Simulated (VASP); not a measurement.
# TaRu (P4/mmm) in VASP: single point with r2SCAN

Aim: the single point of TaRu with r2SCAN.

All numbers are computed with VASP 6.6.1; they aren't measurements. Logs are shortened: lines on timing, memory, paths and dates and some standing lists are left out, and cuts for length are marked.

## (1) The cell of the first run

Symmetry: P4/mmm, No. 123, tetragonal system. Conventional cell: a = 3.056 Å, b = 3.056 Å, c = 3.423 Å, α = 90.00°, β = 90.00°, γ = 90.00°. Ta (site symmetry 4/mmm) is surrounded by 8 Ru at 2.76 Å and 4 Ta at 3.06 Å. Ru (site symmetry 4/mmm) is surrounded by 8 Ta at 2.76 Å and 4 Ru at 3.06 Å.

## (2) Single point, r2SCAN

Contents of POSCAR:

```
TaRu
1.0
    3.0563393349      0.0000000000      0.0000000000
    0.0000000000      3.0563393349      0.0000000000
    0.0000000000      0.0000000000      3.4225963286
Ta Ru
1 1
Direct
    0.5000000000      0.5000000000      0.5000000000
    0.0000000000      0.0000000000      0.0000000000
```

Contents of INCAR.step1:

```
SYSTEM = TaRu
PREC = Accurate
ENCUT = 520
ISMEAR = 0
SIGMA = 0.1
LREAL = .False.
LASPH = .True.
NELM = 100
NBANDS = 20
GGA = PE
ALGO = Normal
EDIFF = 1E-4
LWAVE = .True.
LCHARG = .False.
```

Contents of INCAR.step2:

```
SYSTEM = TaRu
PREC = Accurate
ENCUT = 520
EDIFF = 1E-6
ISMEAR = 0
SIGMA = 0.1
LREAL = .False.
LASPH = .True.
NELM = 100
ALGO = Normal
ISIF = 2
LWAVE = .False.
LCHARG = .False.
METAGGA = R2SCAN
LMIXTAU = .True.
NBANDS = 20
ISTART = 1
```

Contents of KPOINTS:

```
regular mesh
0
Gamma
  14 14 12
  0 0 0
```

Potentials or basis: VASP PAW PBE potentials, release 64 (Ta_pv, Ru_pv).

Run with:

```console
$ cat potpaw_PBE.64/Ta_pv/POTCAR potpaw_PBE.64/Ru_pv/POTCAR > POTCAR
$ cp INCAR.step1 INCAR
$ mpirun -np 1 vasp_std > vasp.out
$ cp INCAR.step2 INCAR
$ mpirun -np 1 vasp_std > vasp.out
```

OUTCAR:

```text
SYSTEM = TaRu
   PREC = Accurate
   ENCUT = 520
   EDIFF = 1E-6
   ISMEAR = 0
   LREAL = .False.
   LASPH = .True.
   NELM = 100
   ISIF = 2
   METAGGA = R2SCAN
   ISTART = 1

 ion  position               nearest neighbor table
   1  0.500  0.500  0.500-   2 2.76   2 2.76   2 2.76   2 2.76   2 2.76   2 2.76   2 2.76   2 2.76

   2  0.000  0.000  0.000-   1 2.76   1 2.76   1 2.76   1 2.76   1 2.76   1 2.76   1 2.76   1 2.76

  LATTYP: Found a simple tetragonal cell.
 ALAT       =     3.0563393349
 C/A-ratio  =     1.1198351863

  Lattice vectors:

 A1 = (   3.0563393349,   0.0000000000,   0.0000000000)
 A2 = (   0.0000000000,   3.0563393349,   0.0000000000)
 A3 = (   0.0000000000,   0.0000000000,   3.4225963286)

Analysis of symmetry for initial positions (statically):
=====================================================================
 Subroutine PRICEL returns:
 Original cell was already a primitive cell.

 Routine SETGRP: Setting up the symmetry group for a
 simple tetragonal supercell.

 Subroutine GETGRP returns: Found 16 space group operations
 (whereof 16 operations were pure point group operations)
 out of a pool of 16 trial point group operations.

The static configuration has the point symmetry D_4h.

Analysis of symmetry for dynamics (positions and initial velocities):
=====================================================================
 Subroutine PRICEL returns:
 Original cell was already a primitive cell.

 Routine SETGRP: Setting up the symmetry group for a
 simple tetragonal supercell.

 Subroutine GETGRP returns: Found 16 space group operations
 (whereof 16 operations were pure point group operations)
 out of a pool of 16 trial point group operations.

The dynamic configuration has the point symmetry D_4h.

 Subroutine INISYM returns: Found 16 space group operations
 (whereof 16 operations are pure point group operations),
 and found     1 'primitive' translations

----------------------------------------------------------------------------------------

                                     Primitive cell

  volume of cell :      31.9712

  direct lattice vectors                    reciprocal lattice vectors
     3.056339335  0.000000000  0.000000000     0.327188800  0.000000000  0.000000000
     0.000000000  3.056339335  0.000000000     0.000000000  0.327188800  0.000000000
     0.000000000  0.000000000  3.422596329     0.000000000  0.000000000  0.292175852

  length of vectors
     3.056339335  3.056339335  3.422596329     0.327188800  0.327188800  0.292175852

  position of ions in fractional coordinates (direct lattice)
     0.500000000  0.500000000  0.500000000
     0.000000000  0.000000000  0.000000000

  ion indices of the primitive-cell ions
   primitive index   ion index
                 1           1
                 2           2

----------------------------------------------------------------------------------------

 KPOINTS: regular mesh

Automatic generation of k-mesh.
 Grid dimensions read from file:
 generate k-points for:   14   14   12

 Generating k-lattice:

  Cartesian coordinates                     Fractional coordinates (reciprocal lattice)
     0.023370629  0.000000000  0.000000000     0.071428571  0.000000000  0.000000000
     0.000000000  0.023370629  0.000000000     0.000000000  0.071428571  0.000000000
     0.000000000  0.000000000  0.024347988     0.000000000  0.000000000  0.083333333

  Length of vectors
     0.023370629  0.023370629  0.024347988

  Shift w.r.t. Gamma in fractional coordinates (k-lattice)
     0.000000000  0.000000000  0.000000000

 Subroutine IBZKPT returns following result:
 ===========================================

 Found    252 irreducible k-points:

 Following reciprocal coordinates:
            Coordinates               Weight
  0.000000  0.000000  0.000000      1.000000
  0.071429  0.000000  0.000000      4.000000
  0.142857  0.000000  0.000000      4.000000
  0.214286  0.000000  0.000000      4.000000
  0.285714  0.000000  0.000000      4.000000
  0.357143  0.000000  0.000000      4.000000
[... 16 lines left out ...]
  0.285714  0.214286  0.000000      8.000000
  0.357143  0.214286  0.000000      8.000000
 [... further k-points ...]
   k-points           NKPTS =    252   k-points in BZ     NKDIM =    252   number of bands    NBANDS=     20
   number of dos      NEDOS =    301   number of ions     NIONS =      2
   total plane-waves  NPLWV =  16128
   dimension x,y,z NGX =    24 NGY =   24 NGZ =   28
   dimension x,y,z NGXF=    48 NGYF=   48 NGZF=   56
   ions per type =               1   1
   NGX,Y,Z   is equivalent  to a cutoff of  13.05, 13.05, 13.60 a.u.
   NGXF,Y,Z  is equivalent  to a cutoff of  26.11, 26.11, 27.20 a.u.
 SYSTEM =  TaRu
   PREC   = accura    normal or accurate (medium, high low for compatibility)
   ISTART =      1    job   : 0-new  1-cont  2-samecut
   ICHARG =      0    charge: 1-file 2-atom 10-const
   ISPIN  =      1    spin polarized calculation?
   LNONCOLLINEAR =      F non collinear calculations
   LSORBIT =      F    spin-orbit coupling
   LASPH  =      T    aspherical Exc in radial PAW
   ENCUT  =  520.0 eV  38.22 Ry    6.18 a.u.   5.68  5.68  6.36*2*pi/ulx,y,z
   NELM   =    100;   NELMIN=  2; NELMDL=  0     # of ELM steps
   EDIFF  = 0.1E-05   stopping-criterion for ELM
   LREAL  =      F    real-space projection
   EDIFFG = 0.1E-04   stopping-criterion for IOM
   NSW    =      0    number of steps for IOM
   IBRION =     -1    ionic relax: 0-MD 1-quasi-New 2-CG
   NFREE  =      0    steps in history (QN), initial steepest desc. (CG)
   ISIF   =      2    stress and relaxation
   ISYM   =      2    0-nonsym 1-usesym 2-fastsym
   POTIM  = 0.5000    time-step for ionic-motion
   TEBEG  =    0.0;   TEEND  =   0.0 temperature during run
   PSTRESS=    0.0 pullay stress
   NELECT =      25.0000    total number of electrons
   NUPDOWN=      -1.0000    fix difference up-down
   EMIN   =  10.00;   EMAX   =-10.00  energy-range for DOS
   EFERMI =   0.00;   METHOD = LEGACY
   ISMEAR =     0;   SIGMA  =   0.10  broadening in eV -4-tet -1-fermi 0-gaus
   EFERMI_NEDOS =   21; number of points for ismear=-14 and -15
   IALGO  =     38    algorithm
   IMIX   =      4    mixing-type and parameters
     AMIX     =   0.40;   BMIX     =  1.00
     AMIX_MAG =   1.60;   BMIX_MAG =  1.00
  volume/ion in A,a.u.               =      15.99       107.88
  Fermi-wavevector in a.u.,A,eV,Ry     =   1.508233  2.850148 30.950098  2.274768
  Thomas-Fermi vector in A             =   2.618715
   LORBIT       =      0    0 simple, 1 ext, 2 COOP (PROOUT), +10 PAW based schemes
   METAGGA = R2SCAN    functional components
   LHFCALC =     F    Hartree Fock is set to
   AEXX    =    0.0000 exact exchange contribution
   IVDW    =     0    specifies the selected vdW correction
   LEPSILON=     F    determine dielectric tensor
   LRPA    =     F    only Hartree local field effects (RPA)
 non-spin polarized calculation
 Gauss-broadening in eV      SIGMA  =   0.10
  energy-cutoff  :      520.00
  volume of cell :       31.97
 maximum number of plane-waves:       878
 NGX is ok and might be reduce to    24
   NGX = 11   NGY = 11   NGZ = 13

 number of electron      25.0000005 magnetization

 Free energy of the ion-electron system (eV)
  ---------------------------------------------------
  ext. energy  EPLUGINS =         0.00000000
  ---------------------------------------------------
  free energy    TOTEN  =       -74.70555205 eV

  energy without entropy =      -74.69746016  energy(sigma->0) =      -74.70150610

 E-fermi :   9.1021     XC(G=0): -14.4153

 val. band max:        9.0945839529   @ k =   0.0000   0.0000   0.5000
 cond. band min:       9.1100352490   @ k =   0.2857   0.0000   0.1667
 fundamental gap:      0.0154512961
 Fermi energy:         9.1021397625

 k-point     1 :       0.0000    0.0000    0.0000
  band No.  band energies     occupation
      1     -35.2122      2.00000
      2     -35.1735      2.00000
      3     -35.1735      2.00000
      4     -27.0635      2.00000
      5     -26.9184      2.00000
      6     -26.9184      2.00000
[... 12 lines left out ...]
     19      17.8299      0.00000
     20      18.9017      0.00000

 k-point     2 :       0.0714    0.0000    0.0000
  band No.  band energies     occupation
      1     -35.2106      2.00000
      2     -35.1818      2.00000
      3     -35.1723      2.00000
      4     -27.0633      2.00000
      5     -26.9433      2.00000
      6     -26.9175      2.00000
[... 12 lines left out ...]
     19      17.8294      0.00000
     20      18.4591      0.00000

 k-point     3 :       0.1429    0.0000    0.0000
  band No.  band energies     occupation
      1     -35.2061      2.00000
      2     -35.2048      2.00000
      3     -35.1691      2.00000
      4     -27.0627      2.00000
      5     -27.0124      2.00000
      6     -26.9149      2.00000
[... 12 lines left out ...]
     19      17.8305      0.00000
     20      18.0044      0.00000

 k-point     4 :       0.2143    0.0000    0.0000
  band No.  band energies     occupation
      1     -35.2380      2.00000
      2     -35.1996      2.00000
      3     -35.1644      2.00000
      4     -27.1109      2.00000
      5     -27.0620      2.00000
      6     -26.9110      2.00000
[... 12 lines left out ...]
     19      17.8300      0.00000
     20      19.4092      0.00000

 k-point     5 :       0.2857    0.0000    0.0000
  band No.  band energies     occupation
      1     -35.2747      2.00000
      2     -35.1923      2.00000
      3     -35.1593      2.00000
      4     -27.2186      2.00000
      5     -27.0611      2.00000
      6     -26.9068      2.00000
[... 12 lines left out ...]
     19      17.8299      0.00000
     20      19.4091      0.00000
[... 353 lines left out ...]
      6     -26.9772      2.00000
[... 12 lines left out ...]
     19      17.8297      0.00000
     20      19.4070      0.00000

 k-point    22 :       0.2143    0.2143    0.0000
  band No.  band energies     occupation
      1     -35.2381      2.00000
      2     -35.2274      2.00000
      3     -35.1890      2.00000
      4     -27.1100      2.00000
      5     -27.0710      2.00000
      6     -27.0532      2.00000
[... 12 lines left out ...]
     19      17.8293      0.00000
     20      19.3705      0.00000

 k-point    23 :       0.2857    0.2143    0.0000
  band No.  band energies     occupation
      1     -35.2722      2.00000
      2     -35.2291      2.00000
      3     -35.1829      2.00000
      4     -27.1942      2.00000
      5     -27.0756      2.00000
      6     -27.0482      2.00000
[... 12 lines left out ...]
     19      17.8296      0.00000
     20      19.3979      0.00000

 k-point    24 :       0.3571    0.2143    0.0000
  band No.  band energies     occupation
      1     -35.3064      2.00000
      2     -35.2268      2.00000
      3     -35.1774      2.00000
      4     -27.2811      2.00000
      5     -27.0674      2.00000
      6     -27.0436      2.00000
[... 12 lines left out ...]
     19      17.8297      0.00000
     20      19.4031      0.00000

 [... further k-points ...]
[... 5 lines left out ...]
  --------------------------------------------------------------------------------------
  -------------------------------------------------------------------------------------
  Total       -0.6337346     -0.6337346     -0.7613167      0.0000000      0.0000000      0.0000000
  in kB      -31.7584409    -31.7584409    -38.1519822      0.0000000      0.0000000      0.0000000
  external PRESSURE =     -33.8896214 kB  Pullay stress =       0.0000000 kB

 VOLUME and BASIS-vectors are now :
 -----------------------------------------------------------------------------
  energy-cutoff  :      520.00
  volume of cell :       31.97
      direct lattice vectors                 reciprocal lattice vectors
     3.056339335  0.000000000  0.000000000     0.327188800  0.000000000  0.000000000
     0.000000000  3.056339335  0.000000000     0.000000000  0.327188800  0.000000000
     0.000000000  0.000000000  3.422596329     0.000000000  0.000000000  0.292175852

 POSITION                                       TOTAL-FORCE (eV/Angst)
 -----------------------------------------------------------------------------------
      1.52817      1.52817      1.71130         0.000000      0.000000      0.000000
      0.00000      0.00000      0.00000         0.000000      0.000000      0.000000
 -----------------------------------------------------------------------------------
    total drift:                                0.000000      0.000000     -0.000000

  FREE ENERGIE OF THE ION-ELECTRON SYSTEM (eV)
  ---------------------------------------------------
  free  energy   TOTEN  =       -74.7055520464 eV

  energy  without entropy=      -74.6974601634  energy(sigma->0) =      -74.70150610
```

Wall time 7.8 min (1 thread of AMD EPYC 7R13 (Zen 3), shared host); peak memory 0.25 GiB.

Results:

* Free energy: -74.7056 eV
* Pressure: -3.4 GPa
* Band gap on the k mesh: none (metal or under the smearing width)

Caveat: the PAW data sets were made with another functional, which shifts forces and pressure a little. Spin-orbit coupling is left out, which matters for the levels of Ta.
